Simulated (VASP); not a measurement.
# Pt in VASP: notebook

Runs on Pt. Level: PBE. Tasks: single point.

Program: VASP 6.6.1. These are calculated values, not measurements. Logs are shortened: lines on timing, memory, paths and dates and some standing lists are left out, and cuts for length are marked.

### 1 The slab as given

The cell holds a slab with vacuum, 3 atoms: a = 2.773 Å, b = 2.773 Å, c = 19.922 Å, α = 90.00°, β = 90.00°, γ = 90.00°.

The slab is cut from a database's or a generator's crystal, which needn't be the stable form of the element.

### 2 Single point, PBE

INCAR

```
SYSTEM = Pt
PREC     = Accurate       ! precision mode
ENCUT    = 520            ! plane-wave cutoff, eV
EDIFF    = 1E-6           ! SCF threshold, eV
ISMEAR   = 1              ! smearing method
SIGMA    = 0.1            ! smearing width, eV
LREAL    = .False.        ! projectors in reciprocal space
LASPH    = .True.         ! aspherical terms in the spheres
NELM     = 60             ! most SCF steps
ALGO     = Normal         ! electronic algorithm
ISIF     = 2              ! what is computed and relaxed
LWAVE    = .False.        ! write WAVECAR
LCHARG   = .True.         ! write CHGCAR
LDIPOL   = .True.       
IDIPOL   = 3            
DIPOL    = 0.5 0.5 0.500
GGA      = PE             ! functional
LELF     = .True.         ! ELF
LVHAR    = .True.       
LVACPOTAV= .True.       
NBANDS   = 22             ! bands
```

KPOINTS

```
Automatic mesh
0
Gamma
  7 7 1
  0 0 0
```

POSCAR

```
Pt
1.0
    2.7731313745      0.0000000000      0.0000000000
    0.0000000000      2.7731313745      0.0000000000
    0.0000000000      0.0000000000     19.9218000000
Pt
3
Direct
    0.0000000000      0.0000000000      0.4015701392
    0.5000000000      0.5000000000      0.5000000000
    1.0000000000      1.0000000000      0.5984298608
```

Potentials or basis: VASP PAW PBE potentials, release 64 (Pt).

Launch:

```console
$ cat potpaw_PBE.64/Pt/POTCAR > POTCAR
$ mpirun -np 1 vasp_std > vasp.out
```

OUTCAR:

```text
SYSTEM = Pt
   PREC = Accurate
   ENCUT = 520
   EDIFF = 1E-6
   ISMEAR = 1
   LREAL = .False.
   LASPH = .True.
   NELM = 60
   ISIF = 2
   GGA = PE

 ion  position               nearest neighbor table
   1  0.000  0.000  0.402-   2 2.77   2 2.77   2 2.77   2 2.77
   2  0.500  0.500  0.500-   1 2.77   3 2.77   1 2.77   3 2.77   1 2.77   3 2.77   1 2.77   3 2.77

   3  0.000  0.000  0.598-   2 2.77   2 2.77   2 2.77   2 2.77

  LATTYP: Found a simple tetragonal cell.
 ALAT       =     2.7731313745
 C/A-ratio  =     7.1838644873

  Lattice vectors:

 A1 = (   2.7731313745,   0.0000000000,   0.0000000000)
 A2 = (   0.0000000000,   2.7731313745,   0.0000000000)
 A3 = (   0.0000000000,   0.0000000000,  19.9218000000)

Analysis of symmetry for initial positions (statically):
=====================================================================
 Subroutine PRICEL returns:
 Original cell was already a primitive cell.

 Routine SETGRP: Setting up the symmetry group for a
 simple tetragonal supercell.

 Subroutine GETGRP returns: Found 16 space group operations
 (whereof 16 operations were pure point group operations)
 out of a pool of 16 trial point group operations.

The static configuration has the point symmetry D_4h.

Analysis of symmetry for dynamics (positions and initial velocities):
=====================================================================
 Subroutine PRICEL returns:
 Original cell was already a primitive cell.

 Routine SETGRP: Setting up the symmetry group for a
 simple tetragonal supercell.

 Subroutine GETGRP returns: Found 16 space group operations
 (whereof 16 operations were pure point group operations)
 out of a pool of 16 trial point group operations.

The dynamic configuration has the point symmetry D_4h.

 Subroutine INISYM returns: Found 16 space group operations
 (whereof 16 operations are pure point group operations),
 and found     1 'primitive' translations

----------------------------------------------------------------------------------------

                                     Primitive cell

  volume of cell :     153.2038

  direct lattice vectors                    reciprocal lattice vectors
     2.773131375  0.000000000  0.000000000     0.360603183  0.000000000  0.000000000
     0.000000000  2.773131375  0.000000000     0.000000000  0.360603183  0.000000000
     0.000000000  0.000000000 19.921800000     0.000000000  0.000000000  0.050196267

  length of vectors
     2.773131375  2.773131375 19.921800000     0.360603183  0.360603183  0.050196267

  position of ions in fractional coordinates (direct lattice)
     0.000000000  0.000000000  0.401570139
     0.500000000  0.500000000  0.500000000
     0.000000000  0.000000000  0.598429861

  ion indices of the primitive-cell ions
   primitive index   ion index
                 1           1
                 2           2
                 3           3

----------------------------------------------------------------------------------------

 KPOINTS: Automatic mesh

Automatic generation of k-mesh.
 Grid dimensions read from file:
 generate k-points for:    7    7    1

 Generating k-lattice:

  Cartesian coordinates                     Fractional coordinates (reciprocal lattice)
     0.051514740  0.000000000  0.000000000     0.142857143  0.000000000  0.000000000
     0.000000000  0.051514740  0.000000000     0.000000000  0.142857143  0.000000000
     0.000000000  0.000000000  0.050196267     0.000000000  0.000000000  1.000000000

  Length of vectors
     0.051514740  0.051514740  0.050196267

  Shift w.r.t. Gamma in fractional coordinates (k-lattice)
     0.000000000  0.000000000  0.000000000

 Subroutine IBZKPT returns following result:
 ===========================================

 Found     10 irreducible k-points:

 Following reciprocal coordinates:
            Coordinates               Weight
  0.000000  0.000000  0.000000      1.000000
  0.142857  0.000000  0.000000      4.000000
  0.285714  0.000000  0.000000      4.000000
  0.428571  0.000000  0.000000      4.000000
  0.142857  0.142857  0.000000      4.000000
  0.285714  0.142857  0.000000      8.000000
  0.428571  0.142857  0.000000      8.000000
  0.285714  0.285714  0.000000      4.000000
  0.428571  0.285714  0.000000      8.000000
  0.428571  0.428571  0.000000      4.000000
   k-points           NKPTS =     10   k-points in BZ     NKDIM =     10   number of bands    NBANDS=     22
   number of dos      NEDOS =    301   number of ions     NIONS =      3
   total plane-waves  NPLWV =  86400
   dimension x,y,z NGX =    24 NGY =   24 NGZ =  150
   dimension x,y,z NGXF=    48 NGYF=   48 NGZF=  300
   ions per type =               3
   NGX,Y,Z   is equivalent  to a cutoff of  14.39, 14.39, 12.52 a.u.
   NGXF,Y,Z  is equivalent  to a cutoff of  28.78, 28.78, 25.03 a.u.
 SYSTEM =  Pt
   PREC   = accura    normal or accurate (medium, high low for compatibility)
   ISTART =      0    job   : 0-new  1-cont  2-samecut
   ICHARG =      2    charge: 1-file 2-atom 10-const
   ISPIN  =      1    spin polarized calculation?
   LNONCOLLINEAR =      F non collinear calculations
   LSORBIT =      F    spin-orbit coupling
   LASPH  =      T    aspherical Exc in radial PAW
   ENCUT  =  520.0 eV  38.22 Ry    6.18 a.u.   5.16  5.16 37.04*2*pi/ulx,y,z
   NELM   =     60;   NELMIN=  2; NELMDL= -5     # of ELM steps
   EDIFF  = 0.1E-05   stopping-criterion for ELM
   LREAL  =      F    real-space projection
   EDIFFG = 0.1E-04   stopping-criterion for IOM
   NSW    =      0    number of steps for IOM
   IBRION =     -1    ionic relax: 0-MD 1-quasi-New 2-CG
   NFREE  =      0    steps in history (QN), initial steepest desc. (CG)
   ISIF   =      2    stress and relaxation
   ISYM   =      2    0-nonsym 1-usesym 2-fastsym
   POTIM  = 0.5000    time-step for ionic-motion
   TEBEG  =    0.0;   TEEND  =   0.0 temperature during run
   PSTRESS=    0.0 pullay stress
   NELECT =      30.0000    total number of electrons
   NUPDOWN=      -1.0000    fix difference up-down
   EMIN   =  10.00;   EMAX   =-10.00  energy-range for DOS
   EFERMI =   0.00;   METHOD = LEGACY
   ISMEAR =     1;   SIGMA  =   0.10  broadening in eV -4-tet -1-fermi 0-gaus
   EFERMI_NEDOS =   21; number of points for ismear=-14 and -15
   IALGO  =     38    algorithm
   IMIX   =      4    mixing-type and parameters
     AMIX     =   0.40;   BMIX     =  1.00
     AMIX_MAG =   1.60;   BMIX_MAG =  1.00
  volume/ion in A,a.u.               =      51.07       344.62
  Fermi-wavevector in a.u.,A,eV,Ry     =   0.950660  1.796488 12.296337  0.903755
  Thomas-Fermi vector in A             =   2.079058
   LORBIT       =      0    0 simple, 1 ext, 2 COOP (PROOUT), +10 PAW based schemes
   GGA     = PE    functional components
   LHFCALC =     F    Hartree Fock is set to
   AEXX    =    0.0000 exact exchange contribution
   IVDW    =     0    specifies the selected vdW correction
   LEPSILON=     F    determine dielectric tensor
   LRPA    =     F    only Hartree local field effects (RPA)
 non-spin polarized calculation
 Methfessel and Paxton  Order N= 1 SIGMA  =   0.10
  energy-cutoff  :      520.00
  volume of cell :      153.20
 maximum number of plane-waves:      4179
 NGX is ok and might be reduce to    24
   NGX = 11   NGY = 11   NGZ = 75

 number of electron      29.9999997 magnetization

 dipolmoment           0.000000      0.000000      0.000000 electrons x Angstroem

 Free energy of the ion-electron system (eV)
  ---------------------------------------------------
  ext. energy  EPLUGINS =         0.00000000
  ---------------------------------------------------
  free energy    TOTEN  =       -16.58373776 eV

  energy without entropy =      -16.57796454  energy(sigma->0) =      -16.58181336

 E-fermi :  -0.7072     XC(G=0):  -4.9715

 val. band max:       -0.7277783341   @ k =   0.4286   0.1429   0.0000
 cond. band min:      -0.6981576374   @ k =   0.4286   0.0000   0.0000
 fundamental gap:      0.0296206967
 Fermi energy:        -0.7072286092

 k-point     1 :       0.0000    0.0000    0.0000
  band No.  band energies     occupation
      1      -9.6444      2.00000
      2      -7.2275      2.00000
      3      -7.0319      2.00000
      4      -6.6788      2.00000
      5      -5.4717      2.00000
      6      -4.5961      2.00000
[... 14 lines left out ...]
     21       5.0831      0.00000
     22       5.8754      0.00000

 k-point     2 :       0.1429    0.0000    0.0000
  band No.  band energies     occupation
      1      -9.1539      2.00000
      2      -6.8790      2.00000
      3      -6.7213      2.00000
      4      -6.2800      2.00000
      5      -5.1868      2.00000
      6      -4.3384      2.00000
[... 14 lines left out ...]
     21       5.5564      0.00000
     22       6.2377      0.00000

 k-point     3 :       0.2857    0.0000    0.0000
  band No.  band energies     occupation
      1      -8.0311      2.00000
      2      -6.7319      2.00000
      3      -6.2585      2.00000
      4      -5.1836      2.00000
      5      -4.3599      2.00000
      6      -3.8895      2.00000
[... 14 lines left out ...]
     21       6.3474      0.00000
     22       6.8465      0.00000
[... 126 lines left out ...]
 k-point     9 :       0.4286    0.2857    0.0000
  band No.  band energies     occupation
      1      -6.3231      2.00000
      2      -6.2760      2.00000
      3      -6.0648      2.00000
      4      -5.7726      2.00000
      5      -4.8007      2.00000
      6      -4.7232      2.00000
[... 14 lines left out ...]
     21       8.3552      0.00000
     22       8.3880      0.00000

 k-point    10 :       0.4286    0.4286    0.0000
  band No.  band energies     occupation
      1      -6.7853      2.00000
      2      -6.4507      2.00000
      3      -6.2996      2.00000
      4      -6.2864      2.00000
      5      -5.3757      2.00000
      6      -4.2497      2.00000
[... 14 lines left out ...]
     21       8.7726      0.00000
     22       8.9459      0.00000

------------------------ aborting loop because EDIFF is reached ----------------------------------------

  FORCE on cell =-STRESS in cart. coord.  units (eV):
  Direction    XX          YY          ZZ          XY          YZ          ZX
  --------------------------------------------------------------------------------------
  -------------------------------------------------------------------------------------
  Total       -2.4841729     -2.4841729      0.2866756      0.0000000     -0.0000000     -0.0000000
  in kB      -25.9790301    -25.9790301      2.9980019      0.0000000     -0.0000000     -0.0000000
  external PRESSURE =     -16.3200194 kB  Pullay stress =       0.0000000 kB

 VOLUME and BASIS-vectors are now :
 -----------------------------------------------------------------------------
  energy-cutoff  :      520.00
  volume of cell :      153.20
      direct lattice vectors                 reciprocal lattice vectors
     2.773131375  0.000000000  0.000000000     0.360603183  0.000000000  0.000000000
     0.000000000  2.773131375  0.000000000     0.000000000  0.360603183  0.000000000
     0.000000000  0.000000000 19.921800000     0.000000000  0.000000000  0.050196267

 POSITION                                       TOTAL-FORCE (eV/Angst)
 -----------------------------------------------------------------------------------
      0.00000      0.00000      8.00000         0.000000      0.000000     -0.080016
      1.38657      1.38657      9.96090         0.000000      0.000000      0.000000
      0.00000      0.00000     11.92180         0.000000      0.000000      0.080016
 -----------------------------------------------------------------------------------
    total drift:                                0.000000      0.000000     -0.000000

  FREE ENERGIE OF THE ION-ELECTRON SYSTEM (eV)
  ---------------------------------------------------
  free  energy   TOTEN  =       -16.5837377618 eV

  energy  without entropy=      -16.5779645430  energy(sigma->0) =      -16.58181336

 vacuum level on the upper side and lower side of the slab         4.956         4.956
```

Wall time 82 s (1 thread of AMD EPYC 7R13, shared host); peak memory 0.24 GiB.

What came out:

```
Free energy                     : -16.5837 eV
Largest force                   : 0.080 eV/Å
Band gap on the k mesh          : none (metal or under the smearing width)
Work function of the upper face : 5.66 eV
Work function of the lower face : 5.66 eV
```

Forces in eV/Å, atoms in the order of the input:
```
Pt   0.000  0.000 -0.080
Pt   0.000  0.000  0.000
Pt   0.000  0.000  0.080
```

### 3 Single point, PBE

INCAR

```
SYSTEM = Pt
ALGO = Normal
DIPOL = 0.5 0.5 0.500
EDIFF = 1E-7
ENCUT = 520
GGA = PE
IDIPOL = 3
ISIF = 2
ISMEAR = 1
LASPH = .True.
LCHARG = .True.
LDIPOL = .True.
LELF = .True.
LREAL = .False.
LVACPOTAV = .True.
LVHAR = .True.
LWAVE = .False.
NBANDS = 28
NELM = 60
PREC = Accurate
SIGMA = 0.1
```

KPOINTS

```
k-points
0
Gamma
  7 7 1
  0 0 0
```

POSCAR

```
Pt
1.0
    2.7731313745      0.0000000000      0.0000000000
    0.0000000000      2.7731313745      0.0000000000
    0.0000000000      0.0000000000     21.8827000000
Pt
4
Direct
    0.0000000000      0.0000000000      0.3655855996
    0.5000000000      0.5000000000      0.4551951999
    1.0000000000      1.0000000000      0.5448048001
    0.5000000000      0.5000000000      0.6344144004
```

Potentials or basis: VASP PAW PBE potentials, release 64 (Pt).

Launch:

```console
$ cat potpaw_PBE.64/Pt/POTCAR > POTCAR
$ mpirun -np 1 vasp_std > vasp.out
```

OUTCAR:

```text
SYSTEM = Pt
   EDIFF = 1E-7
   ENCUT = 520
   GGA = PE
   ISIF = 2
   ISMEAR = 1
   LASPH = .True.
   LREAL = .False.
   NELM = 60
   PREC = Accurate

 ion  position               nearest neighbor table
   1  0.000  0.000  0.366-   2 2.77   2 2.77   2 2.77   2 2.77
   2  0.500  0.500  0.455-   3 2.77   3 2.77   3 2.77   3 2.77   1 2.77   1 2.77   1 2.77   1 2.77

   3  0.000  0.000  0.545-   2 2.77   2 2.77   2 2.77   2 2.77   4 2.77   4 2.77   4 2.77   4 2.77

   4  0.500  0.500  0.634-   3 2.77   3 2.77   3 2.77   3 2.77

  LATTYP: Found a simple tetragonal cell.
 ALAT       =     2.7731313745
[... 501 lines left out ...]
  -------------------------------------------------------------------------------------
  Total       -1.4608139     -1.4608139      0.9298877      0.0000000      0.0000000      0.0000000
  in kB      -13.9079679    -13.9079679      8.8531803      0.0000000      0.0000000      0.0000000
  external PRESSURE =      -6.3209185 kB  Pullay stress =       0.0000000 kB

 VOLUME and BASIS-vectors are now :
 -----------------------------------------------------------------------------
  energy-cutoff  :      520.00
  volume of cell :      168.28
      direct lattice vectors                 reciprocal lattice vectors
     2.773131375  0.000000000  0.000000000     0.360603183  0.000000000  0.000000000
     0.000000000  2.773131375  0.000000000     0.000000000  0.360603183  0.000000000
     0.000000000  0.000000000 21.882700000     0.000000000  0.000000000  0.045698200

 POSITION                                       TOTAL-FORCE (eV/Angst)
 -----------------------------------------------------------------------------------
      0.00000      0.00000      8.00000         0.000000     -0.000000     -0.127026
      1.38657      1.38657      9.96090        -0.000000      0.000000     -0.119956
      0.00000      0.00000     11.92180         0.000000     -0.000000      0.119956
      1.38657      1.38657     13.88270         0.000000      0.000000      0.127026
 -----------------------------------------------------------------------------------
    total drift:                                0.000000     -0.000000     -0.000000

  FREE ENERGIE OF THE ION-ELECTRON SYSTEM (eV)
  ---------------------------------------------------
  free  energy   TOTEN  =       -22.6516602147 eV

  energy  without entropy=      -22.6451046825  energy(sigma->0) =      -22.64947504

 vacuum level on the upper side and lower side of the slab         6.026         6.026
```

Run time: 2.6 min. Hardware: 1 thread of AMD EPYC 7R13, shared host; peak memory 0.26 GiB.

What came out:

| Quantity | Value |
| --- | --- |
| Free energy | -22.6517 eV |
| Largest force | 0.127 eV/Å |
| Band gap on the k mesh | none (metal or under the smearing width) |
| Work function of the upper face | 5.65 eV |
| Work function of the lower face | 5.65 eV |

Forces in eV/Å, atoms in the order of the input:
```
Pt   0.000  0.000 -0.127
Pt   0.000  0.000 -0.120
Pt   0.000  0.000  0.120
Pt   0.000  0.000  0.127
```

Spin-orbit coupling is left out, which matters for the levels of Pt.
